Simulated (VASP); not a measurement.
# Cd3Pd (Pm-3m) in VASP: further runs

Cd3Pd is run at these levels: PBEsol+D4; tasks: single point.

All numbers are computed with VASP 6.6.1; they aren't measurements. Logs are shortened: lines on timing, memory, paths and dates and some standing lists are left out, and cuts for length are marked.

## 1. The cell of the first run

It takes space group Pm-3m (No. 221, cubic). Conventional cell: a = 4.123 Å, b = 4.123 Å, c = 4.123 Å, α = 90.00°, β = 90.00°, γ = 90.00°. Within 3.8 Å of Cd (site symmetry 4/mmm) lie 8 Cd at 2.92 Å and 4 Pd at 2.92 Å. Within 3.8 Å of Pd (site symmetry m-3m) lie 12 Cd at 2.92 Å.

## 2. Single point, PBEsol+D4

INCAR

```
  PREC = Accurate
  ENCUT = 520
  EDIFF = 1E-6
  ISMEAR = 1
  SIGMA = 0.1
  LREAL = F
  LASPH = T
  NELM = 100
  ALGO = Normal
  ISIF = 2
  LWAVE = F
  LCHARG = T
  GGA = PS
  IVDW = 13
  LELF = T
  LVHAR = T
  NBANDS = 31
```

KPOINTS

```
Automatic mesh
0
Gamma
  6 6 6
```

POSCAR

```
Cd3Pd
1.0
    4.1225675672      0.0000000000      0.0000000000
    0.0000000000      4.1225675672      0.0000000000
    0.0000000000      0.0000000000      4.1225675672
Cd Pd
3 1
Direct
    0.0000000000      0.5000000000      0.5000000000
    0.5000000000      0.0000000000      0.5000000000
    0.5000000000      0.5000000000      0.0000000000
    0.0000000000      0.0000000000      0.0000000000
```

Potentials or basis: VASP PAW PBE potentials, release 64 (Cd, Pd).

Launch:

```bash
$ cat potpaw_PBE.64/Cd/POTCAR potpaw_PBE.64/Pd/POTCAR > POTCAR
$ mpirun -np 1 vasp_std > vasp.out
```

OUTCAR:

```text
PREC = Accurate
   ENCUT = 520
   EDIFF = 1E-6
   ISMEAR = 1
   LREAL = F
   LASPH = T
   NELM = 100
   ISIF = 2
   GGA = PS
   IVDW = 13

 ion  position               nearest neighbor table
   1  0.000  0.500  0.500-   2 2.92   3 2.92   4 2.92   3 2.92   4 2.92   2 2.92   4 2.92   4 2.92
                             2 2.92   3 2.92   3 2.92   2 2.92
   2  0.500  0.000  0.500-   1 2.92   3 2.92   4 2.92   3 2.92   4 2.92   1 2.92   3 2.92   3 2.92
                             1 2.92   4 2.92   4 2.92   1 2.92
   3  0.500  0.500  0.000-   1 2.92   2 2.92   4 2.92   1 2.92   2 2.92   2 2.92   4 2.92   2 2.92
                             1 2.92   4 2.92   1 2.92   4 2.92
   4  0.000  0.000  0.000-   1 2.92   2 2.92   3 2.92   1 2.92   2 2.92   1 2.92   3 2.92   1 2.92
                             2 2.92   3 2.92   2 2.92   3 2.92

  LATTYP: Found a simple cubic cell.
 ALAT       =     4.1225675672

  Lattice vectors:

 A1 = (   4.1225675672,   0.0000000000,   0.0000000000)
 A2 = (   0.0000000000,   4.1225675672,   0.0000000000)
 A3 = (   0.0000000000,   0.0000000000,   4.1225675672)

Analysis of symmetry for initial positions (statically):
=====================================================================
 Subroutine PRICEL returns:
 Original cell was already a primitive cell.

 Routine SETGRP: Setting up the symmetry group for a
 simple cubic supercell.

 Subroutine GETGRP returns: Found 48 space group operations
 (whereof 48 operations were pure point group operations)
 out of a pool of 48 trial point group operations.

The static configuration has the point symmetry O_h .

Analysis of symmetry for dynamics (positions and initial velocities):
=====================================================================
 Subroutine PRICEL returns:
 Original cell was already a primitive cell.

 Routine SETGRP: Setting up the symmetry group for a
 simple cubic supercell.

 Subroutine GETGRP returns: Found 48 space group operations
 (whereof 48 operations were pure point group operations)
 out of a pool of 48 trial point group operations.

The dynamic configuration has the point symmetry O_h .

 Subroutine INISYM returns: Found 48 space group operations
 (whereof 48 operations are pure point group operations),
 and found     1 'primitive' translations

----------------------------------------------------------------------------------------

                                     Primitive cell

  volume of cell :      70.0654

  direct lattice vectors                    reciprocal lattice vectors
     4.122567567  0.000000000  0.000000000     0.242567280  0.000000000  0.000000000
     0.000000000  4.122567567  0.000000000     0.000000000  0.242567280  0.000000000
     0.000000000  0.000000000  4.122567567     0.000000000  0.000000000  0.242567280

  length of vectors
     4.122567567  4.122567567  4.122567567     0.242567280  0.242567280  0.242567280

  position of ions in fractional coordinates (direct lattice)
     0.000000000  0.500000000  0.500000000
     0.500000000  0.000000000  0.500000000
     0.500000000  0.500000000  0.000000000
     0.000000000  0.000000000  0.000000000

  ion indices of the primitive-cell ions
   primitive index   ion index
                 1           1
                 2           2
                 3           3
                 4           4

----------------------------------------------------------------------------------------

 KPOINTS: Automatic mesh

Automatic generation of k-mesh.
 Grid dimensions read from file:
 generate k-points for:    6    6    6

 Generating k-lattice:

  Cartesian coordinates                     Fractional coordinates (reciprocal lattice)
     0.040427880  0.000000000  0.000000000     0.166666667  0.000000000  0.000000000
     0.000000000  0.040427880  0.000000000     0.000000000  0.166666667  0.000000000
     0.000000000  0.000000000  0.040427880     0.000000000  0.000000000  0.166666667

  Length of vectors
     0.040427880  0.040427880  0.040427880

  Shift w.r.t. Gamma in fractional coordinates (k-lattice)
     0.000000000  0.000000000  0.000000000

 Subroutine IBZKPT returns following result:
 ===========================================

 Found     20 irreducible k-points:

 Following reciprocal coordinates:
            Coordinates               Weight
  0.000000  0.000000  0.000000      1.000000
  0.166667  0.000000  0.000000      6.000000
  0.333333  0.000000  0.000000      6.000000
  0.500000  0.000000  0.000000      3.000000
  0.166667  0.166667  0.000000     12.000000
  0.333333  0.166667  0.000000     24.000000
[... 12 lines left out ...]
  0.500000  0.500000  0.333333      6.000000
  0.500000  0.500000  0.500000      1.000000
   k-points           NKPTS =     20   k-points in BZ     NKDIM =     20   number of bands    NBANDS=     31
   number of dos      NEDOS =    301   number of ions     NIONS =      4
   total plane-waves  NPLWV =  32768
   dimension x,y,z NGX =    32 NGY =   32 NGZ =   32
   dimension x,y,z NGXF=    64 NGYF=   64 NGZF=   64
   ions per type =               3   1
   NGX,Y,Z   is equivalent  to a cutoff of  12.90, 12.90, 12.90 a.u.
   NGXF,Y,Z  is equivalent  to a cutoff of  25.81, 25.81, 25.81 a.u.
 SYSTEM =  unknown system
   PREC   = accura    normal or accurate (medium, high low for compatibility)
   ISTART =      0    job   : 0-new  1-cont  2-samecut
   ICHARG =      2    charge: 1-file 2-atom 10-const
   ISPIN  =      1    spin polarized calculation?
   LNONCOLLINEAR =      F non collinear calculations
   LSORBIT =      F    spin-orbit coupling
   LASPH  =      T    aspherical Exc in radial PAW
   ENCUT  =  520.0 eV  38.22 Ry    6.18 a.u.   7.67  7.67  7.67*2*pi/ulx,y,z
   NELM   =    100;   NELMIN=  2; NELMDL= -5     # of ELM steps
   EDIFF  = 0.1E-05   stopping-criterion for ELM
   LREAL  =      F    real-space projection
   EDIFFG = 0.1E-04   stopping-criterion for IOM
   NSW    =      0    number of steps for IOM
   IBRION =     -1    ionic relax: 0-MD 1-quasi-New 2-CG
   NFREE  =      0    steps in history (QN), initial steepest desc. (CG)
   ISIF   =      2    stress and relaxation
   ISYM   =      2    0-nonsym 1-usesym 2-fastsym
   POTIM  = 0.5000    time-step for ionic-motion
   TEBEG  =    0.0;   TEEND  =   0.0 temperature during run
   PSTRESS=    0.0 pullay stress
   NELECT =      46.0000    total number of electrons
   NUPDOWN=      -1.0000    fix difference up-down
   EMIN   =  10.00;   EMAX   =-10.00  energy-range for DOS
   EFERMI =   0.00;   METHOD = LEGACY
   ISMEAR =     1;   SIGMA  =   0.10  broadening in eV -4-tet -1-fermi 0-gaus
   EFERMI_NEDOS =   21; number of points for ismear=-14 and -15
   IALGO  =     38    algorithm
   IMIX   =      4    mixing-type and parameters
     AMIX     =   0.40;   BMIX     =  1.00
     AMIX_MAG =   1.60;   BMIX_MAG =  1.00
  volume/ion in A,a.u.               =      17.52       118.21
  Fermi-wavevector in a.u.,A,eV,Ry     =   1.422852  2.688800 27.545092  2.024507
  Thomas-Fermi vector in A             =   2.543512
   LORBIT       =      0    0 simple, 1 ext, 2 COOP (PROOUT), +10 PAW based schemes
   GGA     = PS    functional components
   LHFCALC =     F    Hartree Fock is set to
   AEXX    =    0.0000 exact exchange contribution
   IVDW    =    13    specifies the selected vdW correction
   LEPSILON=     F    determine dielectric tensor
   LRPA    =     F    only Hartree local field effects (RPA)
 non-spin polarized calculation
 Methfessel and Paxton  Order N= 1 SIGMA  =   0.10
  energy-cutoff  :      520.00
  volume of cell :       70.07
 maximum number of plane-waves:      1924
 NGX is ok and might be reduce to    32
   NGX = 15   NGY = 15   NGZ = 15

 number of electron      45.9999983 magnetization

 Free energy of the ion-electron system (eV)
  ---------------------------------------------------
  ext. energy  EPLUGINS =         0.00000000
  ---------------------------------------------------
  free energy    TOTEN  =       -10.48276011 eV

  energy without entropy =      -10.48052178  energy(sigma->0) =      -10.48201400

 E-fermi :   5.1544     XC(G=0): -12.3627

 val. band max:        4.8003809604   @ k =   0.5000   0.3333   0.1667
 cond. band min:       5.1854149703   @ k =   0.3333   0.1667   0.0000
 fundamental gap:      0.3850340098
 Fermi energy:         5.1543988837

 k-point     1 :       0.0000    0.0000    0.0000
  band No.  band energies     occupation
      1      -5.4174      2.00000
      2      -5.0656      2.00000
      3      -5.0656      2.00000
      4      -5.0656      2.00000
      5      -4.7079      2.00000
      6      -4.7079      2.00000
[... 23 lines left out ...]
     30      13.3037      0.00000
     31      14.2794      0.00000

 k-point     2 :       0.1667    0.0000    0.0000
  band No.  band energies     occupation
      1      -5.2974      2.00000
      2      -5.0267      2.00000
      3      -4.9637      2.00000
      4      -4.9637      2.00000
      5      -4.6613      2.00000
      6      -4.5983      2.00000
[... 23 lines left out ...]
     30      12.6945      0.00000
     31      13.2334      0.00000

 k-point     3 :       0.3333    0.0000    0.0000
  band No.  band energies     occupation
      1      -5.0133      2.00000
      2      -4.9390      2.00000
      3      -4.6721      2.00000
      4      -4.6721      2.00000
      5      -4.5658      2.00000
      6      -4.3252      2.00000
[... 23 lines left out ...]
     30      11.8636      0.00000
     31      14.8459      0.00000

 k-point     4 :       0.5000    0.0000    0.0000
  band No.  band energies     occupation
      1      -4.8881      2.00000
      2      -4.8242      2.00000
      3      -4.4950      2.00000
      4      -4.3280      2.00000
      5      -4.3280      2.00000
      6      -4.1246      2.00000
[... 499 lines left out ...]
     30      17.0459      0.00000
     31      17.4192      0.00000

 k-point    19 :       0.5000    0.5000    0.3333
  band No.  band energies     occupation
      1      -4.8604      2.00000
      2      -4.8600      2.00000
      3      -4.8600      2.00000
      4      -4.8317      2.00000
      5      -4.2984      2.00000
      6      -4.2984      2.00000
[... 23 lines left out ...]
     30      18.1158      0.00000
     31      18.1158      0.00000

 k-point    20 :       0.5000    0.5000    0.5000
  band No.  band energies     occupation
      1      -4.9460      2.00000
      2      -4.9460      2.00000
      3      -4.9460      2.00000
      4      -4.9259      2.00000
      5      -4.3023      2.00000
      6      -4.3023      2.00000
[... 23 lines left out ...]
     30      19.4044      0.00000
     31      19.4044      0.00000

------------------------ aborting loop because EDIFF is reached ----------------------------------------

  DFT-D4 for vdW energy calculation

  Edisp (eV):   -1.10934

  FORCE on cell =-STRESS in cart. coord.  units (eV):
  Direction    XX          YY          ZZ          XY          YZ          ZX
  --------------------------------------------------------------------------------------
  -------------------------------------------------------------------------------------
  Total       0.62439     0.62439     0.62439     0.00000     0.00000     0.00000
  in kB      14.27775    14.27775    14.27775     0.00000     0.00000     0.00000
  external pressure =       14.28 kB  Pullay stress =        0.00 kB

 VOLUME and BASIS-vectors are now :
 -----------------------------------------------------------------------------
  energy-cutoff  :      520.00
  volume of cell :       70.07
      direct lattice vectors                 reciprocal lattice vectors
     4.122567567  0.000000000  0.000000000     0.242567280  0.000000000  0.000000000
     0.000000000  4.122567567  0.000000000     0.000000000  0.242567280  0.000000000
     0.000000000  0.000000000  4.122567567     0.000000000  0.000000000  0.242567280

 POSITION                                       TOTAL-FORCE (eV/Angst)
 -----------------------------------------------------------------------------------
      0.00000      2.06128      2.06128         0.000000      0.000000      0.000000
      2.06128      0.00000      2.06128         0.000000      0.000000      0.000000
      2.06128      2.06128      0.00000         0.000000      0.000000      0.000000
      0.00000      0.00000      0.00000         0.000000      0.000000      0.000000
 -----------------------------------------------------------------------------------
    total drift:                                0.000000     -0.000000     -0.000000

  FREE ENERGIE OF THE ION-ELECTRON SYSTEM (eV)
  ---------------------------------------------------
  free  energy   TOTEN  =       -11.5920997647 eV

  energy  without entropy=      -11.5898614354  energy(sigma->0) =      -11.59135365
```

It took 60 s on 1 thread of AMD EPYC 7R13, shared host; peak memory 0.16 GiB.

What came out:

* Free energy: -11.5921 eV
* Pressure: 1.4 GPa
* Band gap on the k mesh: zero (bands 23 and 24 overlap by 5.54 eV)
* Dispersion energy per atom: -0.277 eV

Caveat: the PAW data sets were made with another functional, which shifts forces and pressure a little.

## 3. Single point, PBEsol+D4

This run uses another cell than the first one, of 17.89 Å³/atom.

INCAR

```
SYSTEM = Cd3Pd
  PREC = Accurate
  ENCUT = 520
  EDIFF = 1E-6
  ISMEAR = 1
  SIGMA = 0.1
  LREAL = .FALSE.
  LASPH = .TRUE.
  NELM = 100
  ALGO = Normal
  ISIF = 2
  LWAVE = .FALSE.
  LCHARG = .FALSE.
  GGA = PS
  IVDW = 13
  NBANDS = 31
```

KPOINTS

```
regular mesh
0
G
  6 6 6
  0 0 0
```

POSCAR

```
Cd3Pd
1.0
    4.1516006897      0.0000000000      0.0000000000
    0.0000000000      4.1516006897      0.0000000000
    0.0000000000      0.0000000000      4.1516006897
Cd Pd
3 1
Direct
    0.0000000000      0.5000000000      0.5000000000
    0.5000000000      0.0000000000      0.5000000000
    0.5000000000      0.5000000000      0.0000000000
    0.0000000000      0.0000000000      0.0000000000
```

Potentials or basis: VASP PAW PBE potentials, release 64 (Cd, Pd).

Launch:

```bash
$ cat potpaw_PBE.64/Cd/POTCAR potpaw_PBE.64/Pd/POTCAR > POTCAR
$ mpirun -np 1 vasp_std > vasp.out
```

Run time: 52 s. Hardware: 1 thread of AMD EPYC 7R13, shared host; peak memory 0.16 GiB.

The run converged. Its results:

* Free energy: -11.5942 eV
* Pressure: -1.0 GPa
* Band gap on the k mesh: zero (bands 23 and 24 overlap by 5.38 eV)
* Dispersion energy per atom: -0.272 eV

Levels at points of the mesh, in eV from the Fermi level:
```
           k point  band 19  band 20  band 21  band 22  band 23  band 24  band 25  band 26  band 27  band 28
(0.00, 0.00, 0.00)    -2.29    -2.29    -2.29    -0.40    -0.40    -0.40     3.78     3.78     4.27     8.07
(0.50, 0.00, 0.00)    -3.16    -3.06    -2.36    -2.33     3.44     3.47     3.47     3.69     3.69     5.16
(0.50, 0.50, 0.00)    -3.76    -2.97    -2.97    -2.44    -1.36    -1.20     5.56     6.21     6.50     6.50
(0.50, 0.50, 0.50)    -2.98    -2.24    -2.24    -1.94    -1.94    -1.94     1.01     1.01     1.01     1.92
```

Caveat: the PAW data sets were made with another functional, which shifts forces and pressure a little.
